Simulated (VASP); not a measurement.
# Cl4C in VASP: single point with PBE+D3(BJ)

Aim: the single point of Cl4C with PBE+D3(BJ).

Program: VASP 6.6.1. These are calculated values, not measurements. Logs are shortened: lines on timing, memory, paths and dates and some standing lists are left out, and cuts for length are marked.

### 1 The cell of the first run

The cell holds a molecule in a box, 5 atoms: a = 9.296 Å, b = 6.574 Å, c = 25.538 Å, α = 90.00°, β = 90.00°, γ = 90.00°.

### 2 Single point, PBE+D3(BJ)

Contents of INCAR:

```
SYSTEM = CCl4
PREC     = Accurate       ! precision mode
ENCUT    = 520            ! plane-wave cutoff, eV
EDIFF    = 1E-6           ! SCF threshold, eV
ISMEAR   = 0              ! smearing method
SIGMA    = 0.1            ! smearing width, eV
LREAL    = .False.        ! projectors in reciprocal space
LASPH    = .True.         ! aspherical terms in the spheres
NELM     = 120            ! most SCF steps
ALGO     = Normal         ! electronic algorithm
ISIF     = 2              ! what is computed and relaxed
LWAVE    = .False.        ! write WAVECAR
LCHARG   = .False.        ! write CHGCAR
LDIPOL   = .True.       
IDIPOL   = 3            
DIPOL    = 0.5 0.5 0.577
GGA      = PE             ! functional
IVDW     = 12             ! dispersion correction
NBANDS   = 24             ! bands
GGA_COMPAT= .False.      
NELMDL   = -8
```

Contents of KPOINTS:

```
regular mesh
0
Gamma
  2 3 1
  0 0 0
```

Contents of POSCAR:

```
CCl4
1.0
    9.2964173513      0.0000000000      0.0000000000
    0.0000000000      6.5735597498      0.0000000000
    0.0000000000      0.0000000000     25.5376086756
Cl C
4 1
Direct
    0.7313384760      0.5506855479      0.5639089135
    0.4985198847      0.5983067652      0.6392535574
    0.4359221883      0.6141515894      0.5265312583
    0.5174380874      0.2286262164      0.5766131075
    0.5466972908      0.4960957054      0.5772731268
```

Potentials or basis: VASP PAW PBE potentials, release 64 (Cl, C).

Launch:

```
> cat potpaw_PBE.64/Cl/POTCAR potpaw_PBE.64/C/POTCAR > POTCAR
> mpirun -np 1 vasp_std > vasp.out
```

OUTCAR:

```text
SYSTEM = CCl4
   PREC = Accurate
   ENCUT = 520
   EDIFF = 1E-6
   ISMEAR = 0
   LREAL = .False.
   LASPH = .True.
   NELM = 120
   ISIF = 2
   GGA = PE
   IVDW = 12
   NELMDL = -8
 IVDW          = 12

 ion  position               nearest neighbor table
   1  0.731  0.551  0.564-   5 1.79
   2  0.499  0.598  0.639-   5 1.78
   3  0.436  0.614  0.527-   5 1.83
   4  0.517  0.229  0.577-   5 1.78
   5  0.547  0.496  0.577-   2 1.78   4 1.78   1 1.79   3 1.83

  LATTYP: Found a simple orthorhombic cell.
 ALAT       =     6.5735597498
 B/A-ratio  =     1.4142135624
 C/A-ratio  =     3.8848979317

  Lattice vectors:

 A1 = (   0.0000000000,  -6.5735597498,   0.0000000000)
 A2 = (   9.2964173513,   0.0000000000,   0.0000000000)
 A3 = (   0.0000000000,   0.0000000000,  25.5376086756)

Analysis of symmetry for initial positions (statically):
=====================================================================
 Subroutine PRICEL returns:
 Original cell was already a primitive cell.

 Routine SETGRP: Setting up the symmetry group for a
 simple orthorhombic supercell.

 Subroutine GETGRP returns: Found  1 space group operations
 (whereof  1 operations were pure point group operations)
 out of a pool of  8 trial point group operations.

The static configuration has the point symmetry C_1 .

Analysis of symmetry for dynamics (positions and initial velocities):
=====================================================================
 Subroutine PRICEL returns:
 Original cell was already a primitive cell.

 Routine SETGRP: Setting up the symmetry group for a
 simple orthorhombic supercell.

 Subroutine GETGRP returns: Found  1 space group operations
 (whereof  1 operations were pure point group operations)
 out of a pool of  8 trial point group operations.

The dynamic configuration has the point symmetry C_1 .

 Subroutine INISYM returns: Found  1 space group operations
 (whereof  1 operations are pure point group operations),
 and found     1 'primitive' translations

----------------------------------------------------------------------------------------

                                     Primitive cell

  volume of cell :    1560.6174

  direct lattice vectors                    reciprocal lattice vectors
     9.296417351  0.000000000  0.000000000     0.107568320  0.000000000  0.000000000
     0.000000000  6.573559750  0.000000000     0.000000000  0.152124578  0.000000000
     0.000000000  0.000000000 25.537608676     0.000000000  0.000000000  0.039157934

  length of vectors
     9.296417351  6.573559750 25.537608676     0.107568320  0.152124578  0.039157934

  position of ions in fractional coordinates (direct lattice)
     0.731338476  0.550685548  0.563908914
     0.498519885  0.598306765  0.639253557
     0.435922188  0.614151589  0.526531258
     0.517438087  0.228626216  0.576613108
     0.546697291  0.496095705  0.577273127

  ion indices of the primitive-cell ions
   primitive index   ion index
                 1           1
                 2           2
                 3           3
                 4           4
                 5           5

----------------------------------------------------------------------------------------

 KPOINTS: regular mesh

Automatic generation of k-mesh.
 Grid dimensions read from file:
 generate k-points for:    2    3    1

 Generating k-lattice:

  Cartesian coordinates                     Fractional coordinates (reciprocal lattice)
     0.053784160  0.000000000  0.000000000     0.500000000  0.000000000  0.000000000
     0.000000000  0.050708193  0.000000000     0.000000000  0.333333333  0.000000000
     0.000000000  0.000000000  0.039157934     0.000000000  0.000000000  1.000000000

  Length of vectors
     0.053784160  0.050708193  0.039157934

  Shift w.r.t. Gamma in fractional coordinates (k-lattice)
     0.000000000  0.000000000  0.000000000

 Subroutine IBZKPT returns following result:
 ===========================================

 Found      4 irreducible k-points:

 Following reciprocal coordinates:
            Coordinates               Weight
  0.000000  0.000000  0.000000      1.000000
  0.500000  0.000000  0.000000      1.000000
  0.000000  0.333333  0.000000      2.000000
  0.500000  0.333333  0.000000      2.000000
   k-points           NKPTS =      4   k-points in BZ     NKDIM =      4   number of bands    NBANDS=     24
   number of dos      NEDOS =    301   number of ions     NIONS =      5
   total plane-waves  NPLWV = 672000
   dimension x,y,z NGX =    70 NGY =   50 NGZ =  192
   dimension x,y,z NGXF=   140 NGYF=  100 NGZF=  384
   ions per type =               4   1
   NGX,Y,Z   is equivalent  to a cutoff of  12.52, 12.65, 12.50 a.u.
   NGXF,Y,Z  is equivalent  to a cutoff of  25.04, 25.29, 25.00 a.u.
 SYSTEM =  CCl4
   PREC   = accura    normal or accurate (medium, high low for compatibility)
   ISTART =      0    job   : 0-new  1-cont  2-samecut
   ICHARG =      2    charge: 1-file 2-atom 10-const
   ISPIN  =      1    spin polarized calculation?
   LNONCOLLINEAR =      F non collinear calculations
   LSORBIT =      F    spin-orbit coupling
   LASPH  =      T    aspherical Exc in radial PAW
   ENCUT  =  520.0 eV  38.22 Ry    6.18 a.u.  17.29 12.22 47.48*2*pi/ulx,y,z
   NELM   =    120;   NELMIN=  2; NELMDL= -8     # of ELM steps
   EDIFF  = 0.1E-05   stopping-criterion for ELM
   LREAL  =      F    real-space projection
   EDIFFG = 0.1E-04   stopping-criterion for IOM
   NSW    =      0    number of steps for IOM
   IBRION =     -1    ionic relax: 0-MD 1-quasi-New 2-CG
   NFREE  =      0    steps in history (QN), initial steepest desc. (CG)
   ISIF   =      2    stress and relaxation
   ISYM   =      2    0-nonsym 1-usesym 2-fastsym
   POTIM  = 0.5000    time-step for ionic-motion
   TEBEG  =    0.0;   TEEND  =   0.0 temperature during run
   PSTRESS=    0.0 pullay stress
   NELECT =      32.0000    total number of electrons
   NUPDOWN=      -1.0000    fix difference up-down
   EMIN   =  10.00;   EMAX   =-10.00  energy-range for DOS
   EFERMI =   0.00;   METHOD = LEGACY
   ISMEAR =     0;   SIGMA  =   0.10  broadening in eV -4-tet -1-fermi 0-gaus
   EFERMI_NEDOS =   21; number of points for ismear=-14 and -15
   IALGO  =     38    algorithm
   IMIX   =      4    mixing-type and parameters
     AMIX     =   0.40;   BMIX     =  1.00
     AMIX_MAG =   1.60;   BMIX_MAG =  1.00
  volume/ion in A,a.u.               =     312.12      2106.31
  Fermi-wavevector in a.u.,A,eV,Ry     =   0.448084  0.846756  2.731767  0.200779
  Thomas-Fermi vector in A             =   1.427360
   LORBIT       =      0    0 simple, 1 ext, 2 COOP (PROOUT), +10 PAW based schemes
   GGA     = PE    functional components
   LHFCALC =     F    Hartree Fock is set to
   AEXX    =    0.0000 exact exchange contribution
   IVDW    =    12    specifies the selected vdW correction
   LEPSILON=     F    determine dielectric tensor
   LRPA    =     F    only Hartree local field effects (RPA)
 non-spin polarized calculation
 Gauss-broadening in eV      SIGMA  =   0.10
  energy-cutoff  :      520.00
  volume of cell :     1560.62
 maximum number of plane-waves:     42060
 NGX is ok and might be reduce to    70
   NGX = 35   NGY = 25   NGZ = 95

 number of electron      32.0000003 magnetization

 dipolmoment           0.000000      0.000000     -0.030019 electrons x Angstroem

 Free energy of the ion-electron system (eV)
  ---------------------------------------------------
  ext. energy  EPLUGINS =         0.00000000
  ---------------------------------------------------
  free energy    TOTEN  =       -17.31795105 eV

  energy without entropy =      -17.31795105  energy(sigma->0) =      -17.31795105

 E-fermi :  -6.6831     XC(G=0):  -1.0166

 val. band max:       -7.1520010185   @ k =   0.0000   0.3333   0.0000
 cond. band min:      -2.5126142083   @ k =   0.0000   0.3333   0.0000
 fundamental gap:      4.6393868101
 Fermi energy:        -6.6831117703

 k-point     1 :       0.0000    0.0000    0.0000
  band No.  band energies     occupation
      1     -23.9436      2.00000
      2     -20.9972      2.00000
      3     -20.9550      2.00000
      4     -20.7655      2.00000
      5     -15.3328      2.00000
      6     -12.0588      2.00000
[... 16 lines left out ...]
     23       0.5759      0.00000
     24       1.0795      0.00000

 k-point     2 :       0.5000    0.0000    0.0000
  band No.  band energies     occupation
      1     -23.9436      2.00000
      2     -20.9972      2.00000
      3     -20.9551      2.00000
      4     -20.7655      2.00000
      5     -15.3326      2.00000
      6     -12.0587      2.00000
[... 16 lines left out ...]
     23       0.6684      0.00000
     24       0.8721      0.00000

 k-point     3 :       0.0000    0.3333    0.0000
  band No.  band energies     occupation
      1     -23.9408      2.00000
      2     -21.0026      2.00000
      3     -20.9564      2.00000
      4     -20.7688      2.00000
      5     -15.3146      2.00000
      6     -12.0366      2.00000
[... 16 lines left out ...]
     23       0.9612      0.00000
     24       1.3072      0.00000

 k-point     4 :       0.5000    0.3333    0.0000
  band No.  band energies     occupation
      1     -23.9408      2.00000
      2     -21.0026      2.00000
      3     -20.9564      2.00000
      4     -20.7688      2.00000
      5     -15.3144      2.00000
      6     -12.0365      2.00000
[... 16 lines left out ...]
     23       1.0351      0.00000
     24       1.2268      0.00000

------------------------ aborting loop because EDIFF is reached ----------------------------------------

 vacuum level on the upper side and lower side of the slab       (xc-potential included)        -0.048         0.039

 Edisp (eV)   -0.24242

 E8    (eV) :    -0.0902

  FORCE on cell =-STRESS in cart. coord.  units (eV):
  Direction    XX          YY          ZZ          XY          YZ          ZX
  --------------------------------------------------------------------------------------
  -------------------------------------------------------------------------------------
  Total      -1.06368    -1.09035    -1.06495     0.11600     0.29592    -0.35605
  in kB      -1.09201    -1.11938    -1.09331     0.11909     0.30381    -0.36553
  external pressure =       -1.10 kB  Pullay stress =        0.00 kB

 VOLUME and BASIS-vectors are now :
 -----------------------------------------------------------------------------
  energy-cutoff  :      520.00
  volume of cell :     1560.62
      direct lattice vectors                 reciprocal lattice vectors
     9.296417351  0.000000000  0.000000000     0.107568320  0.000000000  0.000000000
     0.000000000  6.573559750  0.000000000     0.000000000  0.152124578  0.000000000
     0.000000000  0.000000000 25.537608676     0.000000000  0.000000000  0.039157934

 POSITION                                       TOTAL-FORCE (eV/Angst)
 -----------------------------------------------------------------------------------
      6.79883      3.61996     14.40089        -0.320516     -0.082327      0.057237
      4.63445      3.93301     16.32501         0.028638     -0.064412     -0.196256
      4.05251      4.03716     13.44635         0.394137     -0.288438      0.527519
      4.81032      1.50289     14.72532         0.047766      0.254146     -0.005002
      5.08233      3.26111     14.74218        -0.150025      0.181031     -0.383498
 -----------------------------------------------------------------------------------
    total drift:                               -0.000061     -0.000043      0.000375

  FREE ENERGIE OF THE ION-ELECTRON SYSTEM (eV)
  ---------------------------------------------------
  free  energy   TOTEN  =       -17.5603676592 eV

  energy  without entropy=      -17.5603676592  energy(sigma->0) =      -17.56036766

 vacuum level on the upper side and lower side of the slab         0.484         0.573
```

Wall time 6.3 min (1 thread of Intel Xeon (Emerald Rapids), shared host); peak memory 1.2 GiB.

What came out:

```yaml
Free_energy: -17.5604 eV
Largest_force: 0.719 eV/Å
Gap_between_the_frontier_levels: 4.64 eV
Dispersion_energy_per_atom: -0.048 eV
```

Forces on the atoms (eV/Å):
```
Cl  -0.321 -0.082  0.057
Cl   0.029 -0.064 -0.196
Cl   0.394 -0.288  0.528
Cl   0.048  0.254 -0.005
C   -0.150  0.181 -0.383
```
